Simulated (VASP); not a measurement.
# BaAlGeH (P3m1) in VASP: notebook, part 2 of 3

VASP 6.6.1.

### Step 3. Single point, PBEsol (strain -0.025 along x and y, +0.000 along z)

INCAR

```
SYSTEM = BaAlGeH
  ALGO = Normal
  EDIFF = 1E-6
  ENCUT = 500
  GGA = PS
  GGA_COMPAT = .FALSE.
  ISIF = 2
  ISMEAR = 0
  LASPH = .TRUE.
  LCHARG = .TRUE.
  LELF = .TRUE.
  LREAL = .FALSE.
  LVHAR = .TRUE.
  LWAVE = .FALSE.
  NBANDS = 22
  NELM = 120
  PREC = Accurate
  SIGMA = 0.05
```

KPOINTS

```
k-points
0
G
  6 6 6
  0 0 0
```

POSCAR

```
BaAlGeH
1.0
    4.2362182336      0.0000000000      0.0000000000
   -2.1181091168      3.6686726062      0.0000000000
    0.0000000000      0.0000000000      5.2160600000
Ba Al Ge H
1 1 1 1
Direct
    0.0000000000      0.0000000000      0.0000000000
    0.6666666667      0.3333333333      0.5395000000
    0.3333333333      0.6666666667      0.4551000000
    0.6666666667      0.3333333333      0.8703000000
```

Potentials or basis: VASP PAW PBE potentials, release 64 (Ba_sv, Al, Ge_d, H).

Command:

```
cat potpaw_PBE.64/Ba_sv/POTCAR potpaw_PBE.64/Al/POTCAR potpaw_PBE.64/Ge_d/POTCAR potpaw_PBE.64/H/POTCAR > POTCAR
mpirun -np 1 vasp_std > vasp.out
```

OUTCAR:

```text
SYSTEM = BaAlGeH
   EDIFF = 1E-6
   ENCUT = 500
   GGA = PS
   ISIF = 2
   ISMEAR = 0
   LASPH = .TRUE.
   LREAL = .FALSE.
   NELM = 120
   PREC = Accurate

 ion  position               nearest neighbor table
   1  0.000  0.000  0.000-   4 2.54   4 2.54   4 2.54   3 3.41   3 3.41   3 3.41   2 3.43   2 3.43
                             2 3.43   2 3.73   2 3.73   2 3.73   3 3.75   3 3.75   3 3.75
   2  0.667  0.333  0.539-   4 1.73   3 2.49   3 2.49   3 2.49   1 3.43   1 3.43   1 3.43   1 3.73
                             1 3.73   1 3.73
   3  0.333  0.667  0.455-   2 2.49   2 2.49   2 2.49   1 3.41   1 3.41   1 3.41   1 3.75   1 3.75
                             1 3.75
   4  0.667  0.333  0.870-   2 1.73   1 2.54   1 2.54   1 2.54

  LATTYP: Found a hexagonal cell.
 ALAT       =     4.2362182336
 C/A-ratio  =     1.2313010597

  Lattice vectors:

 A1 = (   4.2362182336,   0.0000000000,   0.0000000000)
 A2 = (  -2.1181091168,   3.6686726062,   0.0000000000)
 A3 = (   0.0000000000,   0.0000000000,   5.2160600000)

Analysis of symmetry for initial positions (statically):
=====================================================================
 Subroutine PRICEL returns:
 Original cell was already a primitive cell.

 Routine SETGRP: Setting up the symmetry group for a
 hexagonal supercell.

 Subroutine GETGRP returns: Found  6 space group operations
 (whereof  6 operations were pure point group operations)
 out of a pool of 24 trial point group operations.

The static configuration has the point symmetry C_3v.

Analysis of symmetry for dynamics (positions and initial velocities):
=====================================================================
 Subroutine PRICEL returns:
 Original cell was already a primitive cell.

 Routine SETGRP: Setting up the symmetry group for a
 hexagonal supercell.

 Subroutine GETGRP returns: Found  6 space group operations
 (whereof  6 operations were pure point group operations)
 out of a pool of 24 trial point group operations.

The dynamic configuration has the point symmetry C_3v.

 Subroutine INISYM returns: Found  6 space group operations
 (whereof  6 operations are pure point group operations),
 and found     1 'primitive' translations

----------------------------------------------------------------------------------------

                                     Primitive cell

  volume of cell :      81.0643

  direct lattice vectors                    reciprocal lattice vectors
     4.236218234  0.000000000  0.000000000     0.236059604  0.136289076  0.000000000
    -2.118109117  3.668672606  0.000000000     0.000000000  0.272578152  0.000000000
     0.000000000  0.000000000  5.216060000     0.000000000  0.000000000  0.191715586

  length of vectors
     4.236218234  4.236218234  5.216060000     0.272578152  0.272578152  0.191715586

  position of ions in fractional coordinates (direct lattice)
     0.000000000  0.000000000  0.000000000
     0.666666667  0.333333333  0.539500000
     0.333333333  0.666666667  0.455100000
     0.666666667  0.333333333  0.870300000

  ion indices of the primitive-cell ions
   primitive index   ion index
                 1           1
                 2           2
                 3           3
                 4           4

----------------------------------------------------------------------------------------

 KPOINTS: k-points
[... 27 lines left out ...]
  0.333333  0.000000  0.000000      6.000000
  0.500000  0.000000  0.000000      3.000000
  0.166667  0.166667  0.000000      6.000000
  0.333333  0.166667  0.000000     12.000000
[... 16 lines left out ...]
  0.500000  0.000000  0.333333      6.000000
  0.166667  0.166667  0.333333     12.000000
 [... further k-points ...]
   k-points           NKPTS =     34   k-points in BZ     NKDIM =     34   number of bands    NBANDS=     22
   number of dos      NEDOS =    301   number of ions     NIONS =      4
   total plane-waves  NPLWV =  40960
   dimension x,y,z NGX =    32 NGY =   32 NGZ =   40
   dimension x,y,z NGXF=    64 NGYF=   64 NGZF=   80
   ions per type =               1   1   1   1
   NGX,Y,Z   is equivalent  to a cutoff of  12.56, 12.56, 12.75 a.u.
   NGXF,Y,Z  is equivalent  to a cutoff of  25.12, 25.12, 25.50 a.u.
 SYSTEM =  BaAlGeH
   PREC   = accura    normal or accurate (medium, high low for compatibility)
   ISTART =      0    job   : 0-new  1-cont  2-samecut
   ICHARG =      2    charge: 1-file 2-atom 10-const
   ISPIN  =      1    spin polarized calculation?
   LNONCOLLINEAR =      F non collinear calculations
   LSORBIT =      F    spin-orbit coupling
   LASPH  =      T    aspherical Exc in radial PAW
   ENCUT  =  500.0 eV  36.75 Ry    6.06 a.u.   7.72  7.72  9.51*2*pi/ulx,y,z
   NELM   =    120;   NELMIN=  2; NELMDL= -5     # of ELM steps
   EDIFF  = 0.1E-05   stopping-criterion for ELM
   LREAL  =      F    real-space projection
   EDIFFG = 0.1E-04   stopping-criterion for IOM
   NSW    =      0    number of steps for IOM
   IBRION =     -1    ionic relax: 0-MD 1-quasi-New 2-CG
   NFREE  =      0    steps in history (QN), initial steepest desc. (CG)
   ISIF   =      2    stress and relaxation
   ISYM   =      2    0-nonsym 1-usesym 2-fastsym
   POTIM  = 0.5000    time-step for ionic-motion
   TEBEG  =    0.0;   TEEND  =   0.0 temperature during run
   PSTRESS=    0.0 pullay stress
   NELECT =      28.0000    total number of electrons
   NUPDOWN=      -1.0000    fix difference up-down
   EMIN   =  10.00;   EMAX   =-10.00  energy-range for DOS
   EFERMI =   0.00;   METHOD = LEGACY
   ISMEAR =     0;   SIGMA  =   0.05  broadening in eV -4-tet -1-fermi 0-gaus
   EFERMI_NEDOS =   21; number of points for ismear=-14 and -15
   IALGO  =     38    algorithm
   IMIX   =      4    mixing-type and parameters
     AMIX     =   0.40;   BMIX     =  1.00
     AMIX_MAG =   1.60;   BMIX_MAG =  1.00
  volume/ion in A,a.u.               =      20.27       136.76
  Fermi-wavevector in a.u.,A,eV,Ry     =   1.148641  2.170616 17.951195  1.319376
  Thomas-Fermi vector in A             =   2.285315
   LORBIT       =      0    0 simple, 1 ext, 2 COOP (PROOUT), +10 PAW based schemes
   GGA     = PS    functional components
   LHFCALC =     F    Hartree Fock is set to
   AEXX    =    0.0000 exact exchange contribution
   IVDW    =     0    specifies the selected vdW correction
   LEPSILON=     F    determine dielectric tensor
   LRPA    =     F    only Hartree local field effects (RPA)
 non-spin polarized calculation
 Gauss-broadening in eV      SIGMA  =   0.05
  energy-cutoff  :      500.00
  volume of cell :       81.06
 maximum number of plane-waves:      2083
 NGX is ok and might be reduce to    32
   NGX = 15   NGY = 15   NGZ = 19

 number of electron      27.9999987 magnetization

 Free energy of the ion-electron system (eV)
  ---------------------------------------------------
  ext. energy  EPLUGINS =         0.00000000
  ---------------------------------------------------
  free energy    TOTEN  =       -16.58796339 eV

  energy without entropy =      -16.58796339  energy(sigma->0) =      -16.58796339

 E-fermi :   4.1884     XC(G=0):  -9.7524

 val. band max:        3.8842290690   @ k =   0.0000   0.0000   0.5000
 cond. band min:       4.6848958687   @ k =   0.5000   0.0000   0.1667
 fundamental gap:      0.8006667997
 Fermi energy:         4.1883999901

 k-point     1 :       0.0000    0.0000    0.0000
  band No.  band energies     occupation
      1     -23.3406      2.00000
      2     -19.3756      2.00000
      3     -19.3756      2.00000
      4     -19.3416      2.00000
      5     -19.3394      2.00000
      6     -19.3394      2.00000
[... 589 lines left out ...]
     21      10.1787      0.00000
     22      11.4355      0.00000

 [... further k-points ...]

------------------------ aborting loop because EDIFF is reached ----------------------------------------

  FORCE on cell =-STRESS in cart. coord.  units (eV):
  Direction    XX          YY          ZZ          XY          YZ          ZX
  --------------------------------------------------------------------------------------
  -------------------------------------------------------------------------------------
  Total        1.7856763      1.7856763      0.0884280      0.0000000      0.0000000      0.0000000
  in kB       35.2925842     35.2925842      1.7477137      0.0000000      0.0000000      0.0000000
  external PRESSURE =      24.1109607 kB  Pullay stress =       0.0000000 kB

 VOLUME and BASIS-vectors are now :
 -----------------------------------------------------------------------------
  energy-cutoff  :      500.00
  volume of cell :       81.06
      direct lattice vectors                 reciprocal lattice vectors
     4.236218234  0.000000000  0.000000000     0.236059604  0.136289076  0.000000000
    -2.118109117  3.668672606  0.000000000     0.000000000  0.272578152  0.000000000
     0.000000000  0.000000000  5.216060000     0.000000000  0.000000000  0.191715586

 POSITION                                       TOTAL-FORCE (eV/Angst)
 -----------------------------------------------------------------------------------
      0.00000      0.00000      0.00000         0.000000      0.000000      0.006091
      2.11811      1.22289      2.81406        -0.000000      0.000000     -0.082259
     -0.00000      2.44578      2.37383        -0.000000     -0.000000     -0.026963
      2.11811      1.22289      4.53954         0.000000      0.000000      0.103131
 -----------------------------------------------------------------------------------
    total drift:                                0.000000     -0.000001     -0.000534

  FREE ENERGIE OF THE ION-ELECTRON SYSTEM (eV)
  ---------------------------------------------------
  free  energy   TOTEN  =       -16.5879633930 eV

  energy  without entropy=      -16.5879633930  energy(sigma->0) =      -16.58796339
```

OSZICAR:

```text
N       E                     dE             d eps       ncg     rms          rms(c)
DAV:   1     0.205958476213E+03    0.20596E+03   -0.12827E+04  1842   0.208E+03
DAV:   2     0.940553073668E+01   -0.19655E+03   -0.18635E+03  1660   0.566E+02
DAV:   3    -0.161276564577E+02   -0.25533E+02   -0.25328E+02  1820   0.115E+02
DAV:   4    -0.171378131591E+02   -0.10102E+01   -0.10088E+01  1888   0.241E+01
DAV:   5    -0.171711390500E+02   -0.33326E-01   -0.33322E-01  2084   0.457E+00    0.617E+00
DAV:   6    -0.167139766465E+02    0.45716E+00   -0.38196E-01  1852   0.315E+00    0.357E+00
DAV:   7    -0.165879905798E+02    0.12599E+00   -0.58217E-01  1798   0.394E+00    0.682E-01
DAV:   8    -0.165882700903E+02   -0.27951E-03   -0.67298E-02  1706   0.121E+00    0.204E-01
DAV:   9    -0.165879041311E+02    0.36596E-03   -0.40647E-03  1884   0.326E-01    0.850E-02
DAV:  10    -0.165879574069E+02   -0.53276E-04   -0.54337E-04  1750   0.132E-01    0.214E-02
DAV:  11    -0.165879643494E+02   -0.69425E-05   -0.37014E-05  1922   0.349E-02    0.960E-03
DAV:  12    -0.165879633930E+02    0.95637E-06   -0.58399E-06  1756   0.156E-02
   1 F= -.16587963E+02 E0= -.16587963E+02  d E =-.221099E-19
```

It took 51 s on 1 thread of Intel Xeon 8481C, shared host; peak memory 0.24 GiB.

What came out:

| Item | Value |
| --- | --- |
| Free energy | -16.5880 eV |
| Pressure | 2.4 GPa |
| Largest force | 0.103 eV/Å |
| Band gap on the k mesh | 0.80 eV (least direct gap 1.47 eV) |

Forces in eV/Å, atoms in the order of the input:
```
Ba   0.000  0.000  0.006
Al   0.000  0.000 -0.082
Ge   0.000  0.000 -0.027
H    0.000  0.000  0.103
```

Caveat: the cell differs from its parent crystal (strain -0.025 along x and y, +0.000 along z); the PAW data sets were made with another functional, which shifts forces and pressure a little; spin-orbit coupling is left out, which moves the levels of the heavy elements. A k mesh can miss the band edges.

(Part 2 of 3 ends here.)
